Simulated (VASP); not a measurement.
# A VASP study of SnSe2 (BLYP + D4): structure first, properties next

What structure and properties does BLYP + D4 give SnSe2, and how near are they to the measured ones? The steps: full relaxation (BLYP + D4), single point with fields (BLYP + D4), bands along the symmetry lines (BLYP + D4), density of states (BLYP + D4), bands along the symmetry lines (r2SCAN), bands along the symmetry lines (BLYP + D4 + SOC) and independent-particle dielectric function (BLYP + D4). The start is a cell from a database of measured crystal structures.

Main program and level: VASP 6.6.1; BLYP with D4; plane waves and PAW (Sn_d, Se), in the first sound run; inputs show where later runs differ.

The experiments to compare with:

For SnSe2, hexagonal layered (undoped polycrystalline, melt reaction and annealing), “Metallic conduction induced by direct anion site doping in layered SnSe2” (2016, pmc:4726434) gives, by powder X-ray diffraction: lattice constant a (a, undoped sample A) 3.81043 ± 0.00035 Å; lattice constant c (c, undoped sample A) 6.13279 ± 0.00037 Å.

## (1) The structure

Before any relaxation, the start is as follows. Symmetry: P-3m1, No. 164, trigonal system. The conventional cell has a = 3.811 Å, b = 3.811 Å, c = 6.136 Å, α = 90.00°, β = 90.00°, γ = 120.00°. Sn has 6 Se at 2.68 Å nearest. Nearest to Se lie 3 Sn at 2.68 Å. Farther neighbours and most contacts between anions are not listed.

## (2) Full relaxation (BLYP + D4)

The start need not lie at this functional's minimum. ISIF = 3 frees volume, shape and positions, and EDIFFG sets the threshold on forces and stress at which the search stops. BLYP comes from molecular chemistry and underbinds dense solids. A dispersion term adds the long-range attraction that semilocal functionals lack. D4 lets the coefficients depend on atomic charges too.

The input, INCAR:

```
SYSTEM = SnSe2
PREC = Accurate
ENCUT = 400
EDIFF = 1E-06
NELM = 100
ISMEAR = -1
SIGMA = 0.05
LREAL = .FALSE.
ALGO = Normal
GGA = B5
ALDAX = 1
AGGAX = 1
AGGAC = 1
ALDAC = 0
IVDW = 13
VDW_S6 = 1
VDW_S8 = 2.34076671
VDW_A1 = 0.44488865
VDW_A2 = 4.0933009
LORBIT = 11
LWAVE = .FALSE.
LCHARG = .FALSE.
IBRION = 2
NSW = 60
ISIF = 3
EDIFFG = -0.01
```

The input, POSCAR:

```
SnSe2
1.0
    3.8110000000      0.0000000000      0.0000000000
   -1.9055000000      3.3004228138      0.0000000000
    0.0000000000      0.0000000000      6.1360000000
Sn Se
1 2
Direct
    0.0000000000      0.0000000000      0.0000000000
    0.6666666667      0.3333333333      0.7510000000
    0.3333333333      0.6666666667      0.2490000000
```

The input, KPOINTS:

```
Automatic mesh
0
Gamma
7 7 4
0 0 0
```

The projector-augmented-wave data sets are Sn_d and Se (PBE family, release 64).

Launch:

```console
mpirun -np 1 vasp_std
```

Output:

```text
[banner, memory and clock lines left out]
running    1 mpi-ranks, on    1 nodes
 distrk:  each k-point on    1 cores,    1 groups
 distr:  one band on    1 cores,    1 groups

 POSCAR found type information on POSCAR SnSe
 POSCAR found :  2 types and       3 ions
|                                                                             |
|               ----> ADVICE to this user running VASP <----                  |
|                                                                             |
|     You enforced a specific xc type in the INCAR file but a different       |
|     [... a line on the potential file left out ...]
|     I HOPE YOU KNOW WHAT YOU ARE DOING!                                     |
|                                                                             |

 LDA part: xc-table for (Slater(with rela. corr.)+VWN5), standard interpolation
 POSCAR, INCAR and KPOINTS ok, starting setup
 FFT: planning ... GRIDC
 FFT: planning ... GRID_SOFT
 FFT: planning ... GRID
 WAVECAR not read
 entering main loop
       N       E                     dE             d eps       ncg     rms          rms(c)
DAV:   1     0.182907188035E+03    0.18291E+03   -0.10925E+04   953   0.147E+03
DAV:   2     0.762519084560E+01   -0.17528E+03   -0.17200E+03  1085   0.349E+02
DAV:   3    -0.962429551294E+01   -0.17249E+02   -0.16897E+02  1206   0.111E+02
DAV:   4    -0.100843135789E+02   -0.46002E+00   -0.45963E+00  1168   0.202E+01
DAV:   5    -0.100958185320E+02   -0.11505E-01   -0.11504E-01  1404   0.305E+00    0.508E+00
DAV:   6    -0.973366770214E+01    0.36215E+00   -0.93043E-01  1439   0.105E+01    0.336E+00
DAV:   7    -0.971470391814E+01    0.18964E-01   -0.21633E-01  1134   0.308E+00    0.121E+00
DAV:   8    -0.971542461424E+01   -0.72070E-03   -0.14579E-02  1176   0.129E+00    0.350E-01
DAV:   9    -0.971601864415E+01   -0.59403E-03   -0.18240E-03  1131   0.381E-01    0.986E-02
DAV:  10    -0.971598376561E+01    0.34879E-04   -0.17616E-04  1398   0.104E-01    0.393E-02
DAV:  11    -0.971600505345E+01   -0.21288E-04   -0.41648E-05  1078   0.504E-02    0.135E-02
DAV:  12    -0.971600414521E+01    0.90824E-06   -0.33311E-06  1033   0.155E-02
   1 F= -.11978176E+02 E0= -.11978164E+02  d E =-.119782E+02
 curvature:   0.00 expect dE= 0.000E+00 dE for cont linesearch  0.000E+00
 trial: gam= 0.00000 g(F)=  0.119E+00 g(S)=  0.289E+00 ort = 0.000E+00 (trialstep = 0.100E+01)
 search vector abs. value=  0.408E+00
 bond charge predicted
       N       E                     dE             d eps       ncg     rms          rms(c)
DAV:   1    -0.122242843772E+02   -0.25083E+01   -0.64529E+01  1251   0.141E+02    0.799E+00
DAV:   2    -0.105614318616E+02    0.16629E+01   -0.33023E+00  1182   0.282E+01    0.383E+00
DAV:   3    -0.100292768135E+02    0.53216E+00   -0.17984E+00  1243   0.187E+01    0.676E-01
DAV:   4    -0.100202406829E+02    0.90361E-02   -0.65169E-02  1025   0.275E+00    0.358E-01
DAV:   5    -0.100128367043E+02    0.74040E-02   -0.65868E-03  1319   0.704E-01    0.112E-01
DAV:   6    -0.100125602743E+02    0.27643E-03   -0.42307E-04  1102   0.259E-01    0.503E-02
DAV:   7    -0.100125470787E+02    0.13196E-04   -0.58318E-05  1123   0.700E-02    0.161E-02
DAV:   8    -0.100125470662E+02    0.12504E-07   -0.92070E-06  1023   0.362E-02
   2 F= -.12022246E+02 E0= -.12022053E+02  d E =-.440694E-01
[... from here on, the cycles between the ionic steps are left out ...]
   3 F= -.12085166E+02 E0= -.12085115E+02  d E =-.106989E+00
   4 F= -.12085185E+02 E0= -.12085136E+02  d E =-.107009E+00
   5 F= -.12091248E+02 E0= -.12091192E+02  d E =-.606319E-02
   6 F= -.12105546E+02 E0= -.12105461E+02  d E =-.203606E-01
   7 F= -.12113360E+02 E0= -.12113132E+02  d E =-.281748E-01
   8 F= -.12114348E+02 E0= -.12114178E+02  d E =-.291632E-01
   9 F= -.12119331E+02 E0= -.12119077E+02  d E =-.498280E-02
  10 F= -.12122682E+02 E0= -.12122113E+02  d E =-.833327E-02
  11 F= -.12124757E+02 E0= -.12124034E+02  d E =-.207512E-02
  12 F= -.12124781E+02 E0= -.12124035E+02  d E =-.209986E-02
  13 F= -.12124784E+02 E0= -.12124043E+02  d E =-.210278E-02
  14 F= -.12124812E+02 E0= -.12124077E+02  d E =-.280729E-04
  15 F= -.12124820E+02 E0= -.12124087E+02  d E =-.360546E-04
  16 F= -.12124834E+02 E0= -.12124106E+02  d E =-.499198E-04
 curvature:  -1.36 expect dE=-0.266E-04 dE for cont linesearch -0.497E-05
 ZBRENT: increasing intervall
 opt :   2.9347  next Energy=   -12.124840 (dE=-0.558E-04)
 bond charge predicted
       N       E                     dE             d eps       ncg     rms          rms(c)
DAV:   1    -0.986445785663E+01   -0.19351E-02   -0.55727E-03  1073   0.854E-01    0.556E-02
DAV:   2    -0.986438873581E+01    0.69121E-04   -0.27822E-04  1187   0.221E-01    0.273E-02
DAV:   3    -0.986436514272E+01    0.23593E-04   -0.65396E-05  1225   0.118E-01    0.593E-03
DAV:   4    -0.986436394577E+01    0.11970E-05   -0.37479E-06  1029   0.170E-02    0.331E-03
DAV:   5    -0.986436320041E+01    0.74535E-06   -0.20572E-07   497   0.505E-03
  17 F= -.12124847E+02 E0= -.12124128E+02  d E =-.631510E-04
 curvature:  -1.61 expect dE=-0.318E-04 dE for cont linesearch -0.107E-06
 trial: gam= 0.32148 g(F)=  0.428E-05 g(S)=  0.154E-04 ort = 0.182E-05 (trialstep = 0.124E+01)
 search vector abs. value=  0.260E-04
 reached required accuracy - stopping structural energy minimisation
```

It took 5 min on 1 MPI rank of Intel Xeon Platinum 8488C (Sapphire Rapids), shared host; peak memory 0.19 GiB.

Lines that name or quote the potential files are left out of all logs, and their timing lines are given in words.

From OUTCAR (step 2):

```text
ion  position               nearest neighbor table
   1  0.000  0.000  0.000-   2 2.68   3 2.68   3 2.68   2 2.68   2 2.68   3 2.68
   2  0.667  0.333  0.751-   1 2.68   1 2.68   1 2.68
   3  0.333  0.667  0.249-   1 2.68   1 2.68   1 2.68

  LATTYP: Found a hexagonal cell.
 ALAT       =     3.8110000000
 C/A-ratio  =     1.6100760955

 Subroutine GETGRP returns: Found 12 space group operations
 (whereof 12 operations were pure point group operations)

The static configuration has the point symmetry D_3d.

 Found     28 irreducible k-points:

   k-points           NKPTS =     28   k-points in BZ     NKDIM =     28   number of bands    NBANDS=     17

   dimension x,y,z NGX =    28 NGY =   28 NGZ =   40
   dimension x,y,z NGXF=    56 NGYF=   56 NGZF=   80

   ENCUT  =  400.0 eV  29.40 Ry    5.42 a.u.   6.21  6.21 10.01*2*pi/ulx,y,z

   NELECT =      26.0000    total number of electrons

 k-points in reciprocal lattice and weights: Automatic mesh
   0.00000000  0.00000000  0.00000000       0.005
   0.14285714  0.00000000  0.00000000       0.031
   0.28571429 -0.00000000  0.00000000       0.031
   0.42857143 -0.00000000  0.00000000       0.031
   0.14285714  0.14285714  0.00000000       0.031
   0.28571429  0.14285714  0.00000000       0.061
   0.42857143  0.14285714  0.00000000       0.031
   0.28571429  0.28571429  0.00000000       0.031
   0.00000000  0.00000000  0.25000000       0.010
[...]
0.42857143  0.14285714  0.50000000       0.031
   0.28571429  0.28571429  0.50000000       0.031

 average (electrostatic) potential at core
       1-102.5073       2 -53.0946       3 -53.0946

 E-fermi :   5.0267

 k-point     1 :       0.0000    0.0000    0.0000
  band No.  band energies     occupation
    ...
      9       3.9723      2.00000
     10       3.9723      2.00000
     11       4.0608      2.00000
     12       4.0608      2.00000
     13       4.7893      1.98283
     14       5.1379      0.19529
     15       7.6913      0.00000
     16       9.1167      0.00000
     17       9.1167      0.00000

 k-point     2 :       0.1429    0.0000    0.0000
  band No.  band energies     occupation
    ...
      9       2.3036      2.00000
     10       3.2437      2.00000
     11       3.2576      2.00000
     12       4.4584      1.99998
     13       4.8846      1.88986
     14       6.3631      0.00000
     15       8.2658      0.00000
     16       8.8643      0.00000
     17       9.3194      0.00000

 k-point     3 :       0.2857   -0.0000    0.0000
  band No.  band energies     occupation
    ...
      9       1.0104      2.00000
     10       2.0532      2.00000
     11       2.5464      2.00000
     12       4.2923      2.00000
     13       4.5091      1.99994
     14       6.2815      0.00000
     15       8.3786      0.00000
     16       9.5040      0.00000
     17      10.2302      0.00000

  DFT-D4 for vdW energy calculation

  Edisp (eV):   -2.26048

  Total      -0.01809    -0.01809    -0.01749     0.00000     0.00000    -0.00000
  in kB      -0.37420    -0.37420    -0.36180     0.00000     0.00000    -0.00000
  external pressure =       -0.37 kB  Pullay stress =        0.00 kB

  energy-cutoff  :      400.00
  volume of cell :       77.45
      direct lattice vectors                 reciprocal lattice vectors
     3.907561157 -0.000000000  0.000000000     0.255914101  0.147752075  0.000000000
    -1.953780579  3.384047229 -0.000000000     0.000000000  0.295504150  0.000000000
    -0.000000000 -0.000000000  5.856872958    -0.000000000  0.000000000  0.170739575

 POSITION                                       TOTAL-FORCE (eV/Angst)
 -----------------------------------------------------------------------------------
      0.00000      0.00000      0.00000        -0.000000      0.000000      0.000000
      1.95378      1.12802      4.26026        -0.000000     -0.000000      0.006661
     -0.00000      2.25603      1.59661         0.000000      0.000000     -0.006661
 -----------------------------------------------------------------------------------
    total drift:                               -0.000000      0.000000     -0.000000

  FREE ENERGIE OF THE ION-ELECTRON SYSTEM (eV)
  ---------------------------------------------------
  free  energy   TOTEN  =       -12.1248474779 eV

  energy  without entropy=      -12.1234093441  energy(sigma->0) =      -12.12412841

 reached required accuracy - stopping structural energy minimisation

 total charge
# of ion       s       p       d       tot
------------------------------------------
    1        1.095   0.972  10.078  12.145
    2        1.499   2.303   0.026   3.828
    3        1.499   2.303   0.026   3.828
--------------------------------------------------
tot          4.093   5.578  10.130  19.801

[... 3 further parts left out ...]
```

The gap is read on the k-mesh alone, so it is an upper bound where the band edges lie off the mesh. The PAW data sets were made with PBE, which is usual practice but a small mismatch for other functionals. The run keeps the 12 symmetry operations of its start, so it cannot find a distortion of lower symmetry.

Step by step:

| step | energy less that of the first step (eV) | largest force (eV/Å) | pressure (GPa) | volume (Å³) |
| --- | --- | --- | --- | --- |
| 1 | 0.0000 | 1.1107 | 5.08 | 77.18 |
| 2 | -0.0441 | 0.3528 | -3.69 | 86.65 |
| 3 | -0.1070 | 0.2088 | -0.46 | 82.28 |
| 4 | -0.1070 | 0.2240 | -0.34 | 82.18 |
| 5 | -0.1131 | 0.1997 | -0.30 | 81.63 |
| 6 | -0.1274 | 0.1235 | -0.02 | 80.01 |
| 7 | -0.1352 | 0.0377 | 0.82 | 76.81 |
| 8 | -0.1362 | 0.0101 | 0.58 | 77.66 |
| 9 | -0.1412 | 0.0358 | 0.21 | 77.76 |
| 10 | -0.1445 | 0.1160 | -0.44 | 77.94 |
| 11 | -0.1466 | 0.0272 | -0.04 | 77.37 |
| 12 | -0.1466 | 0.0159 | 0.04 | 77.29 |
| 13 | -0.1466 | 0.0179 | 0.01 | 77.30 |
| 14 | -0.1466 | 0.0147 | -0.01 | 77.34 |
| 15 | -0.1466 | 0.0137 | -0.01 | 77.36 |
| 16 | -0.1467 | 0.0112 | -0.02 | 77.39 |
| 17 | -0.1467 | 0.0067 | -0.04 | 77.45 |

| conventional cell, symmetrised | before | after | change |
| --- | --- | --- | --- |
| a (Å) | 3.811 | 3.908 | +2.5 % |
| b (Å) | 3.811 | 3.908 | +2.5 % |
| c (Å) | 6.136 | 5.857 | -4.5 % |
| volume (Å³/atom) | 25.73 | 25.82 | +0.3 % |

The atoms that moved most (Å, as changes of fractional coordinates times the final cell):

```
atom     dx     dy      dz  length
 Se2  0.000  0.000  -0.138   0.138
 Se3  0.000  0.000   0.138   0.138
```

The relaxed structure:

```cif
data_structure
_symmetry_space_group_name_H-M 'P 1'
_symmetry_Int_Tables_number 1
_cell_length_a 3.9076
_cell_length_b 3.9076
_cell_length_c 5.8569
_cell_angle_alpha 90.000
_cell_angle_beta 90.000
_cell_angle_gamma 120.000
_cell_volume 77.45
loop_
_atom_site_label
_atom_site_type_symbol
_atom_site_fract_x
_atom_site_fract_y
_atom_site_fract_z
_atom_site_occupancy
Sn1 Sn 0.00000 0.00000 0.00000 1
Se2 Se 0.66667 0.33333 0.72739 1
Se3 Se 0.33333 0.66667 0.27261 1
```

Numbers from this step:

```yaml
electrons: 26
bands: 17
irreducible_k_points: 28
symmetry_operations: 12
free_energy_toten: -12.12 eV
energy_at_zero_smearing: -12.12 eV
fermi_energy: 5.027 eV
pressure: -0.03701 GPa
metallic: no
valence_top_at_k: 0.1429, 0, 0
conduction_bottom_at_k: 0, 0, 0
least_direct_gap_at_k: 0, 0, 0
scf_cycles_over_all_ionic_steps: 108
gap_on_the_k_mesh: 0.2533 eV
least_direct_gap_on_the_k_mesh: 0.3486 eV
```

It ends with a largest force of 0.007 eV/Å and a pressure of -0.04 GPa. The volume lies +0.3 % from that of the database's start.

[end of part 1 of 4]

[Lines on the potential files, build, host, timing and source positions are cut from VASP's logs without a mark.]

[Logs are printed without paths, hosts, clocks, repeated set-up lines and the standing remarks that a program may print on its own settings, such as how far it seeks lower states.]

[Hosts, paths, dates, database ids (printed as entryN), source tags and the programs' standing remarks are cut or masked in the printed files.]

[A measured line is paired with the nearest computed mode of its activity, which favours agreement.]

[In band tables of VASP the shares of atoms and orbitals are scaled to a sum of 1 inside the atoms' spheres.]
